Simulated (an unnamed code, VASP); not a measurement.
# NiO: VASP beside the unnamed code

One calculation is typed for both programs; each brings its own data sets and cutoff. How far apart do they land?

Program: the unnamed code. Level of theory: plane waves, with VASP 6.6.1 beside it; single point at PBEsol. Results are calculated unless marked as measured.

## 1. The starting structure

It takes space group Fm-3m (No. 225, cubic). The conventional cell has a = 4.177 Å, b = 4.177 Å, c = 4.177 Å, α = 90.00°, β = 90.00°, γ = 90.00°. Nearest to Ni lie 6 O at 2.09 Å. Nearest to O lie 6 Ni at 2.09 Å. Farther neighbours and most contacts between anions are not listed.

Coordinates:

```cif
data_structure
_symmetry_space_group_name_H-M 'Fm-3m'
_symmetry_Int_Tables_number 225
_cell_length_a 4.1771
_cell_length_b 4.1771
_cell_length_c 4.1771
_cell_angle_alpha 90.000
_cell_angle_beta 90.000
_cell_angle_gamma 90.000
_cell_volume 72.88
loop_
_atom_site_label
_atom_site_type_symbol
_atom_site_symmetry_multiplicity
_atom_site_Wyckoff_symbol
_atom_site_fract_x
_atom_site_fract_y
_atom_site_fract_z
_atom_site_occupancy
Ni1 Ni 4 a 0.00000 0.00000 0.00000 1
O1 O 4 b 0.00000 0.00000 0.50000 1
```

## 2. The unnamed code: single point, PBEsol

The unnamed code runs on its default PAW (the set named soft_2) files.

With cell and atoms fixed, the geometry can't cause a difference; cores, projectors, grids and the points listed under the comparison can.

input.yaml

```yaml
crystal:
  lattice:
    - [0.0, 2.08855, 2.08855]
    - [2.08855, 0.0, 2.08855]
    - [4.1771, 4.1771, 0.0]
  atoms:
    - { symbol: Ni, position: [0.0, 0.0, 0.0], spin: 1.0 }
    - { symbol: Ni, position: [0.0, 0.0, 0.5], spin: -1.0 }
    - { symbol: O, position: [0.5, 0.5, 0.25] }
    - { symbol: O, position: [0.5, 0.5, 0.75] }
hamiltonian:
  xc: pbesol
  pseudopotentials: { kind: paw }
magnetization:
  spin_polarized: true
kpoints:
  mp_grid: { grid: [8, 8, 8] }
scf:
  occupations: { method: gaussian, width: 0.05 }
  n_extra_bands: 8
output:
  forces: true
  stress: true
  eigenvalues: true
  write_density: true
  write_potential: true
  elf: true
  volumetric_format: npy
```

Command:

```console
> dft run input.yaml --threads 2 --pin off --max-ram 4608MiB --backend cpu --events-out ev --progress --plain --runs-dir out
```

Numbers of over 12 decimals in the logs are rounded to 6 here.

Log:

```text
scf.n_extra_bands = 8 over 24 filled bands (N_el = 48.0): the run solves 32 bands
Engine: dft, aarch64-unknown-linux-gnu
Pseudopotentials: kind: paw
Pseudopotential: Ni, paw, valence charge 18, recommended cutoff 420 eV (normal), Ni.paw
Pseudopotential: O, paw, valence charge 6, recommended cutoff 420 eV (normal), O.paw
Functional definition: PBEsol
  exchange = pbesol_x
  correlation = pbesol_c
Crystal: 4 atoms, lattice volume = 36.441 Å³
Basis set: ecut = 420 eV, 683 PW (Γ), exchange–correlation on 40×40×80 points (8 copies of the dense FFT grid, shifted against one another)
Bands: 32, of which v1, the nominal top of the filled ones, is band 24 counted from 1 (23 counted from 0)
Symmetry: 12 space group operations
Space group: R-3m (ITA 166), of the structure as read, at distance tolerance 3.3e-5 Å
Magnetic group: BNS 166.102 (UNI 1332), of the structure as read, at distance tolerance 3.3e-5 Å
k-points: 65 of 512
Non-local potential: Ni, projectors of the file, l = 0: 3, l = 1: 2, l = 2: 3, l = 3: 1
Non-local potential: O, projectors of the file, l = 0: 2, l = 1: 2, l = 2: 1
PAW form: soft (Blöchl's): semilocal exchange-correlation on the pseudo side does not see the compensation charge
PAW frozen core: Ni, regenerated for the run's functional, and the local potential with it (the file was generated under x = pbe(κ = 0.804, μ = 0.219515), c = pbe(β = 0.066725))
PAW frozen core: O, regenerated for the run's functional, and the local potential with it (the file was generated under x = pbe(κ = 0.804, μ = 0.219515), c = pbe(β = 0.066725))
PAW one-centre angular grid: Ni, 590 points (default); XC on 64 Gauss nodes
PAW one-centre angular grid: O, 110 points (default); XC on 64 Gauss nodes
Initial density: superposition of atomic densities (chi_scale 0.1, normalization cell, long waves kept (reshape's long-wave potential 0.00 eV rms))
Starting moments: Σ|m| = 2 μB on 2 of 4 sites
Starting magnetic order: antiferromagnet; a translation exchanges its spin sublattices: spin-degenerate at every k-point
Initial wavefunctions: pseudopotential atomic-orbital guess
Functional: x = pbesol(κ = 0.804, μ = 0.123457), c = pbesol(β = 0.046)
SCF iter   1: F=—  HF=-12726.790091 eV  |F-HF|=—  |Δ(HF+E_count)|=         —  Δρ=1.28e-1 (↑1.28e-1 ↓1.28e-1)  dr2=1.62e1  dr2_m=1.95e-1  M=0.000 μB ∫|m|=1.821 μB  β_m=0.30  ethr=3.10e-3  ⟨swp⟩=5.4  Hψ=7523  notcnv=0  defer=25
Mixer restart at iter 1: flushing history
preconditioner: auto → Kerker (q_TF=auto, 2.856 Å⁻¹)  [metal: Δε(μ)=0.024 eV  Ē_g=12.423 eV  σ=0.050 eV  W_gap=0.26  n_scr=16 (ndim 8)  ℏωp=34.8 eV  f_vac=0.000  D(μ)=0.73/eV (n_scr^D=2)]
spin=Collinear: Kerker preconditioning applied to the charge; magnetization (m = ρ↑ − ρ↓) channel mixes plain (no charge-response kernel on spin).
SCF iter   2: F=—  HF=-12728.149495 eV  |F-HF|=—  |Δ(HF+E_count)|=    1.36e0  Δρ=6.76e-2 (↑6.76e-2 ↓6.76e-2)  dr2=1.53e0  dr2_m=8.92e-1  M=0.000 μB ∫|m|=2.579 μB  β_m=0.36  ethr=3.10e-3  ⟨swp⟩=3.0  Hψ=4582  notcnv=0  defer=212
preconditioner: auto → none  [insulator: Δε(μ)=0.324 eV  Ē_g=12.569 eV  σ=0.050 eV  W_gap=1.00  n_scr=16 (ndim 8)  ℏωp=34.8 eV  f_vac=0.000  D(μ)=0.00/eV (n_scr^D=0)  ε∞_Penn≈8.7]
SCF iter   3: F=—  HF=-12728.788839 eV  |F-HF|=—  |Δ(HF+E_count)|=   6.39e-1  Δρ=4.39e-2 (↑4.39e-2 ↓4.39e-2)  dr2=2.57e-1  dr2_m=4.83e-1  M=0.000 μB ∫|m|=2.753 μB  β_m=0.62  ethr=3.10e-3  ⟨swp⟩=2.0  Hψ=2904  notcnv=0  defer=219
SCF iter   4: F=—  HF=-12729.054832 eV  |F-HF|=—  |Δ(HF+E_count)|=   2.66e-1  Δρ=1.28e-2 (↑1.28e-2 ↓1.28e-2)  dr2=6.04e-2  dr2_m=3.08e-2  M=0.000 μB ∫|m|=2.922 μB  β_m=0.81  ethr=5.35e-4  ⟨swp⟩=3.0  Hψ=3391  notcnv=0  defer=219
SCF iter   5: F=—  HF=-12729.044598 eV  |F-HF|=—  |Δ(HF+E_count)|=   1.02e-2  Δρ=5.36e-3 (↑5.36e-3 ↓5.36e-3)  dr2=1.88e-2  dr2_m=3.33e-3  M=0.000 μB ∫|m|=2.923 μB  β_m=0.68  ethr=1.26e-4  ⟨swp⟩=2.1  Hψ=3679  notcnv=0  defer=221
SCF iter   6: F=—  HF=-12729.038187 eV  |F-HF|=—  |Δ(HF+E_count)|=   6.41e-3  Δρ=1.65e-3 (↑1.65e-3 ↓1.65e-3)  dr2=2.23e-3  dr2_m=1.48e-4  M=0.000 μB ∫|m|=2.907 μB  β_m=0.65  ethr=3.92e-5  ⟨swp⟩=2.0  Hψ=3408  notcnv=0  defer=221
SCF iter   7: F=—  HF=-12729.038308 eV  |F-HF|=—  |Δ(HF+E_count)|=   1.21e-4  Δρ=4.29e-4 (↑4.29e-4 ↓4.29e-4)  dr2=1.32e-4  dr2_m=7.59e-6  M=0.000 μB ∫|m|=2.910 μB  β_m=0.82  ethr=4.65e-6  ⟨swp⟩=2.5  Hψ=2906  notcnv=0  defer=221
SCF iter   8: F=—  HF=-12729.038315 eV  |F-HF|=—  |Δ(HF+E_count)|=   6.95e-6  Δρ=9.82e-5 (↑9.82e-5 ↓9.82e-5)  dr2=5.80e-6  dr2_m=1.62e-6  M=0.000 μB ∫|m|=2.912 μB  β_m=0.82  ethr=2.75e-7  ⟨swp⟩=2.0  Hψ=2718  notcnv=0  defer=221
SCF iter   9: F=—  HF=-12729.038347 eV  |F-HF|=—  |Δ(HF+E_count)|=   3.15e-5  Δρ=2.26e-5 (↑2.26e-5 ↓2.26e-5)  dr2=1.90e-7  dr2_m=1.20e-7  M=0.000 μB ∫|m|=2.912 μB  β_m=0.91  ethr=1.21e-8  ⟨swp⟩=2.0  Hψ=2618  notcnv=0  defer=221
SCF iter  10: F=—  HF=-12729.038347 eV  |F-HF|=—  |Δ(HF+E_count)|=   2.81e-9  Δρ=5.08e-6 (↑5.08e-6 ↓5.08e-6)  dr2=1.65e-8  dr2_m=3.60e-9  M=0.000 μB ∫|m|=2.912 μB  β_m=0.78  ethr=3.95e-10  ⟨swp⟩=2.2  Hψ=3063  notcnv=0  defer=221
SCF iter  11: F=-12729.038347 eV  HF=-12729.038347 eV  |F-HF|=1.96e-10  |Δ(HF+E_count)|=   1.73e-9  Δρ=5.79e-7 (↑5.79e-7 ↓5.79e-7)  dr2=2.37e-10  dr2_m=4.34e-11  M=0.000 μB ∫|m|=2.912 μB  ethr=3.44e-11  ⟨swp⟩=11.1  Hψ=13938  notcnv=0
SCF 1 converged in 11 iterations: F = -12729.038347 eV  dr2 = 2.37e-10
  greatest PAW one-centre occupation: 1.002 electrons in one spin orbital (limit 2), on the Ni atom at site 1 (counted from 0), in its partial waves of l = 1
SCF converged after 11 iterations
Magnetization: 0.0000 μB (24.0000 up, 24.0000 down)
Absolute magnetization: 2.9108 μB (∫|ρ↑−ρ↓|, with the PAW one-centre terms)
Spin contamination: 1.4368 ħ² per cell (⟨S²⟩ above its minimum at these occupations)
Per-site moments (μB) at R_I (Å): [(1.315623, 0.861527), (-1.315623, 0.861527), (-8.438579662092226e-18, 0.861527), (3.229574835754749e-17, 0.861527)]
Free energy (F): -12729.038347 eV
Harris-Foulkes:  -12729.038347 eV  (|F-HF|=1.96e-10)
Internal energy: -12729.038347 eV  (E = F + TS)
E sigma→0 (E₀):  -12729.038347 eV
Fermi energy:    14.171678 eV
--- Per-component energies (eV) ---
  E_band       = -656.361161
  E_kinetic    = 903.088494
  E_local      = -7996.573677  (includes V_loc(G=0)·N_el)
  E_nonlocal   = 1387.372019
  E_hartree    = 3290.077520
  E_xc         = -309.151919
  E_vxc        = -398.461030  (∫ρ·V_xc dr)
  E_paw        = -3502.978692  (= ΣΔE_a)
  E_vpaw       = -1131.949710  (= ΣTr[D̂ρ^β])
  E_aug_tail   = 0.006164  (compensation charges beyond the density's cutoff)
  E_ewald      = -6501.343409
  E_core_change = 0.465154  (= ΣΔE_core)
  E_smearing   = -0.000000  (= −TS)
  E_closure    = -0.000000  (closes the sum)
  Σ components = -12729.038347   (vs F -12729.038347, Δ=0.00e0)
--- Forces (eV/Å), atoms counted from 1 ---
  atom   1  Ni     0.00000000    -0.00000000     0.00000000
  atom   2  Ni     0.00000000     0.00000000    -0.00000000
  atom   3  O     -0.00000000    -0.00000000     0.00000000
  atom   4  O      0.00000000     0.00000000    -0.00000000
  max |Σ_I F_I| component: 1.89e-29 eV/Å
--- Stress (GPa, compression-positive) ---
       -8.391267      -0.310337       0.310337
       -0.310337      -8.391267       0.310337
        0.310337       0.310337      -8.391267
  P = ⅓ Tr σ = -8.3913 GPa (-83.913 kbar)
--- Band table (eV; the first three rows and the last of 130) ---
  k-point 0 ↑: bands = [... 20 lower, 12.2476, 13.2330, 13.2330, 13.5188, 15.7379, 15.7379, 15.8020, 19.7378, ... 4 higher]
  k-point 1 ↑: bands = [... 20 lower, 12.5377, 13.2179, 13.2179, 13.4719, 15.6733, 15.6733, 16.1002, 19.7198, ... 4 higher]
  k-point 2 ↑: bands = [... 20 lower, 12.9740, 13.2219, 13.2219, 13.3544, 15.4985, 15.4985, 16.8210, 19.5845, ... 4 higher]
  k-point 64 ↓: bands = [... 20 lower, 13.1253, 13.2960, 13.6314, 13.6340, 15.1220, 15.3580, 22.9419, 23.0477, ... 4 higher]
```

The job ended after 5.5 s (2 threads of Arm Neoverse V2, shared host; peak memory 0.42 GiB; 10 s of CPU time).

The run ends at a pressure of -8.39 GPa.

## 3. VASP: single point, PBEsol

The same cell, functional, mesh and smearing now go to VASP, with its own data sets and cutoff.

Lines of VASP's logs that name or quote its potential files are left out.

INCAR

```
SYSTEM = NiO
PREC = Accurate
ENCUT = 520
EDIFF = 1E-05
NELM = 100
ISMEAR = 0
SIGMA = 0.05
LREAL = .FALSE.
ALGO = Normal
GGA = PS
NBANDS = 24
ISPIN = 2
MAGMOM = 1 -1 0 0
LASPH = .TRUE.
LMAXMIX = 4
LORBIT = 11
LWAVE = .FALSE.
LCHARG = .FALSE.
KPAR = 8
```

POSCAR

```
NiO
1.0
    0.0000000000      2.0885500000      2.0885500000
    2.0885500000      0.0000000000      2.0885500000
    4.1771000000      4.1771000000      0.0000000000
Ni O
2 2
Direct
    0.0000000000      0.0000000000      0.0000000000
    0.0000000000      0.0000000000      0.5000000000
    0.5000000000      0.5000000000      0.2500000000
    0.5000000000      0.5000000000      0.7500000000
```

KPOINTS

```
Automatic mesh
0
Gamma
8 8 8
0 0 0
```

PAW data sets: Ni and O (PBE family, release 64).

Command:

```console
> mpirun -np 8 vasp_std
```

Log:

```text
[banner, memory and clock lines left out]
running    8 mpi-ranks, on    1 nodes
 distrk:  each k-point on    1 cores,    8 groups
 distr:  one band on    1 cores,    1 groups

 POSCAR found type information on POSCAR NiO
 POSCAR found :  2 types and       4 ions
|                                                                             |
|           W    W    AA    RRRRR   N    N  II  N    N   GGGG   !!!           |
|           W    W   A  A   R    R  NN   N  II  NN   N  G    G  !!!           |
|           W    W  A    A  R    R  N N  N  II  N N  N  G       !!!           |
|           W WW W  AAAAAA  RRRRR   N  N N  II  N  N N  G  GGG   !            |
|           WW  WW  A    A  R   R   N   NN  II  N   NN  G    G                |
|           W    W  A    A  R    R  N    N  II  N    N   GGGG   !!!           |
|                                                                             |
|     For optimal performance we recommend to set                             |
|       NCORE = 2 up to number-of-cores-per-socket                            |
|     NCORE specifies how many cores store one orbital (NPAR=cpu/NCORE).      |
|     This setting can greatly improve the performance of VASP for DFT.       |
|     The default, NCORE=1 might be grossly inefficient on modern             |
|     multi-core architectures or massively parallel machines. Do your        |
|     Unfortunately you need to use the default for GW and RPA                |
|     calculations (for HF NCORE is supported but not extensively tested      |
|     yet).                                                                   |
|                                                                             |

|                                                                             |
|               ----> ADVICE to this user running VASP <----                  |
|                                                                             |
|     You enforced a specific xc type in the INCAR file but a different       |
|     [... a line on the potential file left out ...]
|     I HOPE YOU KNOW WHAT YOU ARE DOING!                                     |
|                                                                             |

 LDA part: xc-table for (Slater+PW92), standard interpolation
 POSCAR, INCAR and KPOINTS ok, starting setup
 FFT: planning ... GRIDC
 FFT: planning ... GRID_SOFT
 FFT: planning ... GRID
 WAVECAR not read
 entering main loop
       N       E                     dE             d eps       ncg     rms          rms(c)
DAV:   1     0.241308094623E+03    0.24131E+03   -0.15163E+04  6416   0.175E+03
DAV:   2    -0.674705545054E+01   -0.24806E+03   -0.22561E+03  6768   0.361E+02
DAV:   3    -0.288363231914E+02   -0.22089E+02   -0.21120E+02  7192   0.123E+02
DAV:   4    -0.292458696749E+02   -0.40955E+00   -0.40847E+00  7032   0.171E+01
DAV:   5    -0.292566348631E+02   -0.10765E-01   -0.10765E-01  7744   0.266E+00    0.202E+01
DAV:   6    -0.271485625479E+02    0.21081E+01   -0.24040E+01  8280   0.922E+01    0.221E+01
DAV:   7    -0.252323990986E+02    0.19162E+01   -0.56444E+00  7280   0.709E+01    0.914E+00
DAV:   8    -0.253051767527E+02   -0.72778E-01   -0.10861E+00  8008   0.110E+01    0.554E+00
DAV:   9    -0.252458261676E+02    0.59351E-01   -0.94379E-02  9912   0.901E+00    0.201E+00
DAV:  10    -0.252657323978E+02   -0.19906E-01   -0.52431E-02  8912   0.353E+00    0.114E+00
DAV:  11    -0.252659388853E+02   -0.20649E-03   -0.15679E-02  9016   0.397E+00    0.124E-01
DAV:  12    -0.252664486940E+02   -0.50981E-03   -0.53510E-03  6472   0.582E-01    0.974E-02
DAV:  13    -0.252663919454E+02    0.56749E-04   -0.23322E-04  8360   0.140E-01    0.396E-02
DAV:  14    -0.252664006219E+02   -0.86765E-05   -0.45940E-05  6496   0.124E-01
   1 F= -.25266401E+02 E0= -.25266401E+02  d E =-.369085E-19  mag=    -0.0000
```

[end of part 1 of 2]

[Lines on the potential files, build, host, timing and source positions are cut from VASP's logs without a mark.]

[Logs are printed without paths, hosts, clocks, repeated set-up lines and the standing remarks that a program may print on its own settings, such as how far it seeks lower states.]

[Hosts, paths, dates, database ids (printed as entryN), source tags and the programs' standing remarks are cut or masked in the printed files.]
